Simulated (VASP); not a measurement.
## Gap, carriers and strain in PbS (R3m)

The runs below take PbS at its given cell and follow the band edges through several levels. The start is a computed cell from the Materials Project.

Main program and level: VASP 6.6.1; LDA; plane waves and PAW (Pb_d, S), in the first sound run; inputs show where later runs differ.

**1. The starting structure**

It takes space group R3m (No. 160, trigonal). Conventional cell: a = 4.225 Å, b = 4.225 Å, c = 10.356 Å, α = 90.00°, β = 90.00°, γ = 120.00°. Nearest to Pb lie 6 S at 2.96 to 3.02 Å. Nearest to S lie 6 Pb at 2.96 to 3.02 Å. Farther neighbours and most contacts between anions are not listed.

**2. Relaxation of the atoms**

The cell is kept as given; the atoms are relaxed first, so that no residual force shifts the band edges.

Input file INCAR:

```
SYSTEM = PbS
PREC = Accurate
ENCUT = 400
EDIFF = 1E-06
NELM = 100
ISMEAR = 0
SIGMA = 0.02
LREAL = .FALSE.
ALGO = Normal
GGA = CA
NBANDS = 16
LORBIT = 11
LWAVE = .FALSE.
LCHARG = .FALSE.
KPAR = 4
IBRION = 2
NSW = 40
ISIF = 2
EDIFFG = -0.005
```

Input file POSCAR:

```
PbS
1.0
    2.1126620170      1.2197459840      3.4519160000
   -2.1126620170      1.2197459840      3.4519160000
    0.0000000000     -2.4394919680      3.4519160000
Pb S
1 1
Direct
    0.0194340000      0.0194340000      0.0194340000
    0.5249640000      0.5249640000      0.5249640000
```

Input file KPOINTS:

```
Automatic mesh
0
Gamma
8 8 8
0 0 0
```

Potentials, in the order of the species: Pb_d and S (LDA family, release 64).

Run with:

```bash
$ mpirun -np 4 vasp_std
```

What it wrote:

```text
[banner, memory and clock lines left out]
running    4 mpi-ranks, on    1 nodes
 distrk:  each k-point on    1 cores,    4 groups
 distr:  one band on    1 cores,    1 groups

 POSCAR found type information on POSCAR PbS
 POSCAR found :  2 types and       2 ions
 LDA part: xc-table for (Slater(with rela. corr.)+CA(PZ))
 , standard interpolation
 POSCAR, INCAR and KPOINTS ok, starting setup
 FFT: planning ... GRIDC
 FFT: planning ... GRID_SOFT
 FFT: planning ... GRID
 WAVECAR not read
 entering main loop
       N       E                     dE             d eps       ncg     rms          rms(c)
DAV:   1     0.140838676265E+03    0.14084E+03   -0.82202E+03  2080   0.112E+03
DAV:   2    -0.203538313950E+00   -0.14104E+03   -0.13690E+03  2304   0.298E+02
DAV:   3    -0.102141211982E+02   -0.10011E+02   -0.99586E+01  2752   0.841E+01
DAV:   4    -0.104210707476E+02   -0.20695E+00   -0.20691E+00  2624   0.145E+01
DAV:   5    -0.104303563999E+02   -0.92857E-02   -0.92853E-02  3032   0.274E+00    0.432E+00
DAV:   6    -0.997067509580E+01    0.45968E+00   -0.14672E+00  3232   0.825E+00    0.304E+00
DAV:   7    -0.996360818624E+01    0.70669E-02   -0.10417E-01  2672   0.169E+00    0.169E+00
DAV:   8    -0.995966976443E+01    0.39384E-02   -0.11994E-02  2680   0.109E+00    0.230E-01
DAV:   9    -0.995931403527E+01    0.35573E-03   -0.24513E-03  3192   0.376E-01    0.803E-02
DAV:  10    -0.995933711954E+01   -0.23084E-04   -0.14557E-04  2552   0.722E-02    0.495E-02
DAV:  11    -0.995933379021E+01    0.33293E-05   -0.14971E-05  2936   0.415E-02    0.844E-03
DAV:  12    -0.995933370942E+01    0.80787E-07   -0.63612E-07  1840   0.109E-02
   1 F= -.99593337E+01 E0= -.99593337E+01  d E =-.995933E+01
 curvature:   0.00 expect dE= 0.000E+00 dE for cont linesearch  0.000E+00
 trial: gam= 0.00000 g(F)=  0.114E-05 g(S)=  0.000E+00 ort = 0.000E+00 (trialstep = 0.100E+01)
 search vector abs. value=  0.114E-05
 reached required accuracy - stopping structural energy minimisation
```

It took 5.6 s on 4 MPI ranks of AMD EPYC 9R45, shared host; peak memory 0.54 GiB; 20 s of CPU time.

The logs omit lines about the potential files and the build; timing stands in the text.

OUTCAR, selected parts (step 2):

```text
ion  position               nearest neighbor table
   1  0.019  0.019  0.019-   2 2.96   2 2.96   2 2.96   2 3.02   2 3.02   2 3.02
   2  0.525  0.525  0.525-   1 2.96   1 2.96   1 2.96   1 3.02   1 3.02   1 3.02

  LATTYP: Found a trigonal (rhomboedric) cell.
 ALAT       =     4.2269191067
 COS(alpha) =     0.5003772895

 Subroutine GETGRP returns: Found  6 space group operations
 (whereof  6 operations were pure point group operations)

The static configuration has the point symmetry C_3v.

 Found     65 irreducible k-points:

   k-points           NKPTS =     65   k-points in BZ     NKDIM =     65   number of bands    NBANDS=     16

   dimension x,y,z NGX =    28 NGY =   28 NGZ =   28
   dimension x,y,z NGXF=    56 NGYF=   56 NGZF=   56

   ENCUT  =  400.0 eV  29.40 Ry    5.42 a.u.   6.89  6.89  6.89*2*pi/ulx,y,z

   NELECT =      20.0000    total number of electrons

 k-points in reciprocal lattice and weights: Automatic mesh
   0.00000000  0.00000000  0.00000000       0.002
   0.12500000  0.00000000  0.00000000       0.012
   0.25000000  0.00000000  0.00000000       0.012
   0.37500000  0.00000000 -0.00000000       0.012
   0.50000000  0.00000000  0.00000000       0.006
   0.12500000  0.12500000  0.00000000       0.012
   0.25000000  0.12500000  0.00000000       0.023
   0.37500000  0.12500000  0.00000000       0.023
   0.50000000  0.12500000  0.00000000       0.023
[...]
-0.37500000  0.50000000  0.37500000       0.012
   0.50000000  0.50000000  0.50000000       0.002

 average (electrostatic) potential at core
       1 -91.9304       2 -86.2892

 E-fermi :   5.3507

 k-point     1 :       0.0000    0.0000    0.0000
  band No.  band energies     occupation
    ...
      6      -8.0741      2.00000
      7      -0.8221      2.00000
      8       3.2449      2.00000
      9       3.2449      2.00000
     10       3.2487      2.00000
     11      10.2695      0.00000
     12      10.2944      0.00000
     13      10.2944      0.00000
     14      12.0070      0.00000
     15      12.0070      0.00000
    ...

 k-point     2 :       0.1250    0.0000    0.0000
  band No.  band energies     occupation
    ...
      6      -7.9424      2.00000
      7      -1.2387      2.00000
      8       3.2847      2.00000
      9       3.2877      2.00000
     10       3.5465      2.00000
     11       9.1155      0.00000
     12       9.5715      0.00000
     13       9.5725      0.00000
     14      11.8798      0.00000
     15      12.3604      0.00000
    ...

 k-point     3 :       0.2500    0.0000    0.0000
  band No.  band energies     occupation
    ...
      6      -7.5763      2.00000
      7      -2.1560      2.00000
      8       3.3988      2.00000
      9       3.4019      2.00000
     10       4.1482      2.00000
     11       7.5310      0.00000
     12       8.4100      0.00000
     13       8.4121      0.00000
     14      12.0324      0.00000
     15      13.2029      0.00000
    ...

  Total       -1.2259599     -1.2259599     -1.2193143      0.0000000      0.0000000      0.0000000
  in kB      -36.8023852    -36.8023852    -36.6028880      0.0000000      0.0000000      0.0000000
  external PRESSURE =     -36.7358861 kB  Pullay stress =       0.0000000 kB

  energy-cutoff  :      400.00
  volume of cell :       53.37
      direct lattice vectors                 reciprocal lattice vectors
     2.112662017  1.219745984  3.451916000     0.236668239  0.136640472  0.096564729
    -2.112662017  1.219745984  3.451916000    -0.236668239  0.136640472  0.096564729
     0.000000000 -2.439491968  3.451916000     0.000000000 -0.273280943  0.096564729

 POSITION                                       TOTAL-FORCE (eV/Angst)
 -----------------------------------------------------------------------------------
      0.00000      0.00000      0.20125         0.000000      0.000000     -0.003437
      0.00000      0.00000      5.43639         0.000000      0.000000      0.003437
 -----------------------------------------------------------------------------------
    total drift:                                0.000000     -0.000000      0.000879

  FREE ENERGIE OF THE ION-ELECTRON SYSTEM (eV)
  ---------------------------------------------------
  free  energy   TOTEN  =        -9.9593337094 eV

  energy  without entropy=       -9.9593337094  energy(sigma->0) =       -9.95933371

 reached required accuracy - stopping structural energy minimisation

 total charge
# of ion       s       p       d       tot
------------------------------------------
    1        1.480   0.515   9.839  11.834
    2        1.351   2.306   0.000   3.657
--------------------------------------------------
tot          2.832   2.821   9.839  15.491

[... 3 further parts left out ...]
```

The gap is read on the k-mesh alone, so it is an upper bound where the band edges lie off the mesh. The run keeps the 6 symmetry operations of its start, so it cannot find a distortion of lower symmetry.

No atom moved by 0.005 Å in the relaxation.

Numbers from this step:

| Property | Result |
| --- | --- |
| SCF cycles | 12 |
| electrons | 20 |
| bands | 16 |
| irreducible k-points | 65 |
| symmetry operations | 6 |
| free energy (TOTEN) | -9.959 eV |
| Fermi energy | 5.351 eV |
| pressure | -3.674 GPa |
| metallic | no |
| valence top at k | 0.5, 0, 0 |
| conduction bottom at k | 0.5, 0, 0 |
| least direct gap at k | 0.5, 0, 0 |
| gap on the k-mesh | 0.3054 eV |
| least direct gap on the k-mesh | 0.3054 eV |

**3. Bands on a dense mesh**

A dense even mesh and a path are solved together, since either alone can miss a band edge.

INCAR, as its differences from that of step 2:

```diff
@@ -10,3 +10,3 @@
 GGA = CA
-NBANDS = 16
+NBANDS = 22
 LORBIT = 11
@@ -15,5 +15,2 @@
 KPAR = 4
-IBRION = 2
-NSW = 40
 ISIF = 2
-EDIFFG = -0.005
```

POSCAR is that of step 2.

Input file KPOINTS:

```
Automatic mesh
0
Gamma
12 12 12
0 0 0
```

Input file KPOINTS_OPT:

```
Line mode
24
Line-mode
Reciprocal
  0.00000000   0.00000000   0.00000000 GAMMA
  0.50000000   0.00000000   0.00000000 L

  0.50000000   0.00000000   0.00000000 L
  0.50000000   0.24990571  -0.24990571 B1

  0.75009429   0.50000000   0.24990571 B
  0.50000000   0.50000000   0.50000000 Z

  0.50000000   0.50000000   0.50000000 Z
  0.00000000   0.00000000   0.00000000 GAMMA

  0.00000000   0.00000000   0.00000000 GAMMA
  0.37495286   0.00000000  -0.37495286 X

  0.62504714   0.37495286   0.00000000 Q
  0.50000000   0.50000000   0.00000000 F

  0.50000000   0.50000000   0.00000000 F
  0.62504714   0.62504714   0.24990571 P1

  0.62504714   0.62504714   0.24990571 P1
  0.50000000   0.50000000   0.50000000 Z

  0.50000000   0.00000000   0.00000000 L
  0.75009429   0.37495286   0.37495286 P
```

Run with:

```bash
$ mpirun -np 4 vasp_std
```

What it wrote:

```text
[... set-up lines as in an earlier step ...]
 entering main loop
       N       E                     dE             d eps       ncg     rms          rms(c)
DAV:   1     0.156128502557E+03    0.15613E+03   -0.75964E+03  8354   0.808E+02
DAV:   2     0.227566213911E+01   -0.15385E+03   -0.14436E+03  8866   0.253E+02
DAV:   3    -0.100903843157E+02   -0.12366E+02   -0.12259E+02 10472   0.761E+01
DAV:   4    -0.104181019881E+02   -0.32772E+00   -0.32744E+00  9840   0.128E+01
DAV:   5    -0.104303940617E+02   -0.12292E-01   -0.12291E-01 11900   0.252E+00    0.430E+00
DAV:   6    -0.996972013839E+01    0.46067E+00   -0.10708E+00 13430   0.602E+00    0.303E+00
DAV:   7    -0.996307741247E+01    0.66427E-02   -0.99936E-02 10374   0.126E+00    0.170E+00
DAV:   8    -0.995897733261E+01    0.41001E-02   -0.11899E-02  9782   0.810E-01    0.227E-01
DAV:   9    -0.995847985096E+01    0.49748E-03   -0.24609E-03 12698   0.300E-01    0.913E-02
DAV:  10    -0.995851402975E+01   -0.34179E-04   -0.18120E-04  9556   0.598E-02    0.856E-02
DAV:  11    -0.995850536073E+01    0.86690E-05   -0.24825E-05 10564   0.358E-02    0.907E-03
DAV:  12    -0.995850534886E+01    0.11866E-07   -0.44033E-07  6602   0.594E-03
   1 F= -.99585053E+01 E0= -.99585053E+01  d E =-.884890E-12
 Start KPOINTS_OPT (optional k-point list driver)
k-point batch [1-189\216]
       N       E                     dE             ncg
DAV:   1     0.909284909191E+04   -0.79056E+05     8390
DAV:   2    -0.196087944714E+05   -0.28702E+05     8910
DAV:   3    -0.218966537829E+05   -0.22879E+04    10436
DAV:   4    -0.219556546649E+05   -0.59001E+02     9906
DAV:   5    -0.219578626384E+05   -0.22080E+01    11756
DAV:   6    -0.219579340227E+05   -0.71384E-01    10966
DAV:   7    -0.219579358495E+05   -0.18268E-02    12188
DAV:   8    -0.219579358712E+05   -0.21720E-04     8198
DAV:   9    -0.219579358726E+05   -0.14331E-05     7144
DAV:  10    -0.219579358731E+05   -0.49140E-06     6756
k-point batch [190-216\216]
       N       E                     dE             ncg
DAV:   1     0.815672594429E+05   -0.14675E+05     1202
DAV:   2     0.774797604378E+05   -0.40875E+04     1232
DAV:   3     0.771423592477E+05   -0.33740E+03     1528
DAV:   4     0.771330333321E+05   -0.93259E+01     1448
DAV:   5     0.771326901477E+05   -0.34318E+00     1702
DAV:   6     0.771326795046E+05   -0.10643E-01     1612
DAV:   7     0.771326793408E+05   -0.16382E-03     1722
DAV:   8     0.771326793376E+05   -0.32084E-05     1126
DAV:   9     0.771326793374E+05   -0.17989E-06     1032
```

It took 34 s on 4 MPI ranks; peak memory 1.2 GiB; 2.2 min of CPU time.

Parts of OUTCAR (step 3):

```text
The static configuration has the point symmetry C_3v.

 Found    189 irreducible k-points:

   k-points           NKPTS =    189   k-points in BZ     NKDIM =    189   number of bands    NBANDS=     22

   NELECT =      20.0000    total number of electrons

 E-fermi :   5.3503

 k-point     1 :       0.0000    0.0000    0.0000
  band No.  band energies     occupation
    ...
      6      -8.0730      2.00000
      7      -0.8216      2.00000
      8       3.2460      2.00000
      9       3.2460      2.00000
     10       3.2500      2.00000
     11      10.2693      0.00000
     12      10.2944      0.00000
     13      10.2944      0.00000
     14      12.0073      0.00000
     15      12.0073      0.00000
    ...

 k-point     2 :       0.0833   -0.0000   -0.0000
  band No.  band energies     occupation
    ...
      6      -8.0139      2.00000
      7      -1.0169      2.00000
      8       3.2638      2.00000
      9       3.2668      2.00000
     10       3.3904      2.00000
     11       9.6512      0.00000
     12       9.9273      0.00000
     13       9.9293      0.00000
     14      11.9314      0.00000
     15      12.1786      0.00000
    ...

  Total       -1.2199699     -1.2199699     -1.2123151      0.0000000      0.0000000      0.0000000
  in kB      -36.6225700    -36.6225699    -36.3927780      0.0000000      0.0000000      0.0000000
  external PRESSURE =     -36.5459726 kB  Pullay stress =       0.0000000 kB

 POSITION                                       TOTAL-FORCE (eV/Angst)
 -----------------------------------------------------------------------------------
      0.00000      0.00000      0.20125         0.000000     -0.000000      0.000380
      0.00000      0.00000      5.43639         0.000000      0.000000     -0.000380
 -----------------------------------------------------------------------------------
    total drift:                                0.000000     -0.000000      0.000933

  FREE ENERGIE OF THE ION-ELECTRON SYSTEM (eV)
  ---------------------------------------------------
  free  energy   TOTEN  =        -9.9585053489 eV

  energy  without entropy=       -9.9585053489  energy(sigma->0) =       -9.95850535

 total charge
# of ion       s       p       d       tot
------------------------------------------
    1        1.481   0.515   9.839  11.834
    2        1.351   2.306   0.000   3.657
--------------------------------------------------
tot          2.832   2.821   9.839  15.492

[... 6 parts as in an earlier step ...]

[... 6 further parts left out ...]
```

Numbers from this step:

```yaml
bands: 22
irreducible_k_points: 189
fermi_energy: 5.350 eV
pressure: -3.655 GPa
least_gap_on_mesh_and_path: 0.3048 eV
least_direct_gap_on_mesh_and_path: 0.3048 eV
```

The electronic bands at the labelled points (eV, zero at the valence-band top; v1 is the highest filled band, c1 the lowest empty one):

```
          point     v4     v3     v2     v1    c1    c2    c3    c4
              Γ  -6.09  -2.02  -2.02  -2.02  5.00  5.03  5.03  6.74
0.48 of the way  -7.34  -1.88  -1.88  -1.17  2.39  3.24  3.24  6.72
              L  -8.77  -1.64  -1.64   0.00  0.30  1.92  1.92  8.47
0.48 of the way  -8.45  -3.23  -2.78  -0.91  1.45  3.22  3.87  7.92
             B1  -7.92  -4.27  -4.27  -0.93  2.10  4.58  4.58  8.04
      jump to B  -7.92  -4.27  -4.27  -0.93  2.10  4.58  4.58  8.04
0.48 of the way  -8.38  -3.39  -2.98  -0.92  1.53  3.44  4.01  7.91
              Z  -8.76  -1.64  -1.64  -0.05  0.35  1.92  1.92  8.46
0.48 of the way  -7.51  -1.85  -1.85  -1.07  2.14  3.05  3.05  6.82
              Γ  -6.09  -2.02  -2.02  -2.02  5.00  5.03  5.03  6.74
0.48 of the way  -7.59  -2.88  -1.57  -0.59  1.50  2.51  4.08  7.41
              X  -7.95  -4.62  -2.79  -2.40  3.25  4.03  4.93  6.14
      jump to Q  -7.95  -4.62  -2.79  -2.40  3.25  4.03  4.93  6.14
0.48 of the way  -7.49  -4.91  -3.15  -3.00  3.84  5.00  5.27  5.45
              F  -7.22  -5.03  -3.29  -3.28  3.83  5.42  5.51  5.53
0.48 of the way  -7.45  -4.93  -3.17  -3.04  3.85  5.07  5.29  5.45
             P1  -7.95  -4.62  -2.80  -2.40  3.24  4.03  4.94  6.15
0.48 of the way  -8.47  -3.32  -2.17  -1.39  1.81  2.79  3.85  7.64
              Z  -8.76  -1.64  -1.64  -0.05  0.35  1.92  1.92  8.46
      jump to L  -8.77  -1.64  -1.64   0.00  0.30  1.92  1.92  8.47
0.48 of the way  -8.52  -3.14  -2.11  -1.27  1.64  2.68  3.68  7.76
              P  -7.95  -4.62  -2.80  -2.40  3.24  4.03  4.94  6.15
```

Of the projections kept (Pb, S), the largest for each band there; the rest of the weight can lie on other orbitals:

```
point       v4      v3      v2      v1       c1       c2       c3       c4
    Γ  Pb 0.65  S 0.87  S 0.87  S 0.87  Pb 0.86  Pb 0.86  Pb 0.86  Pb 1.00
    L  Pb 0.90  S 0.94  S 0.94  S 0.62  Pb 0.70  Pb 1.00  Pb 1.00   S 0.66
   B1  Pb 0.95  S 0.67  S 0.67  S 0.81  Pb 0.90   S 0.66   S 0.66  Pb 0.83
    B  Pb 0.95  S 0.67  S 0.67  S 0.81  Pb 0.90   S 0.66   S 0.66  Pb 0.83
    Z  Pb 0.90  S 0.94  S 0.94  S 0.59  Pb 0.64  Pb 1.00  Pb 1.00   S 0.65
    Γ  Pb 0.65  S 0.87  S 0.87  S 0.87  Pb 0.86  Pb 0.86  Pb 0.86  Pb 1.00
```

The electronic bands as a text plot (rows in eV, shown from -8.0 to 6.3 only; labels by their first letter):

```
    6.0 |                                      +     +
    5.4 |                                       +++++
    4.8 |++           +++           ++++      +++   +++        ++
    4.2 | ++        +++ +++        +   +++++++ +     + +      +
    3.6 |  ++      ++     +       ++    +     +++++++++ +      ++
    3.0 |    +    ++       +     ++     ++   ++       ++++   ++ +
    2.4 |   + +   +        ++  +++        ++++         + ++ ++ +
    1.8 |    + +++  ++++++   ++          +              + +++ +
    1.2 |     +    +      ++    +         +++            +   +
    0.6 |      ++++         ++++                          +++
    0.0 |       **           **                            *
   -0.5 |     **  *        **  **         **              * *
   -1.1 |   **     ********      **     **  *           **   *
   -1.7 |**********         *******************        * *******
   -2.3 |         **       **         ****   ***     *****    ***
   -2.9 |          **     **              *    *** ****      *  *
   -3.5 |           **   **                **     **    *     *
   -4.1 |            ****                    **        *       *
   -4.7 |                                      *** ****         *
   -5.3 |                                         *
   -5.9 |*                          ***
   -6.5 | **                       *   *
   -7.1 |   *                     *     **       ***
   -7.7 |    *        **         *        *    **   **
         Γ      L     B|B    Z       Γ        X|Q F  P    Z|L   P
```

At this level the gap is 0.30 eV. At -3.7 GPa the cell is away from the equilibrium volume of this level: left free, it would shrink.

(Continued in part 2 of 11.)

[Lines on the potential files, build, host, timing and source positions are cut from VASP's logs without a mark.]

[Logs are printed without paths, hosts, clocks, repeated set-up lines and the standing remarks that a program may print on its own settings, such as how far it seeks lower states.]

[Hosts, paths, dates, database ids (printed as entryN), source tags and the programs' standing remarks are cut or masked in the printed files.]

[In band tables of VASP the shares of atoms and orbitals are scaled to a sum of 1 inside the atoms' spheres.]

[Gaps and slopes under strain along one axis are those of the sampled path and mesh points; where strain splits equal valleys, another of them can be the edge.]
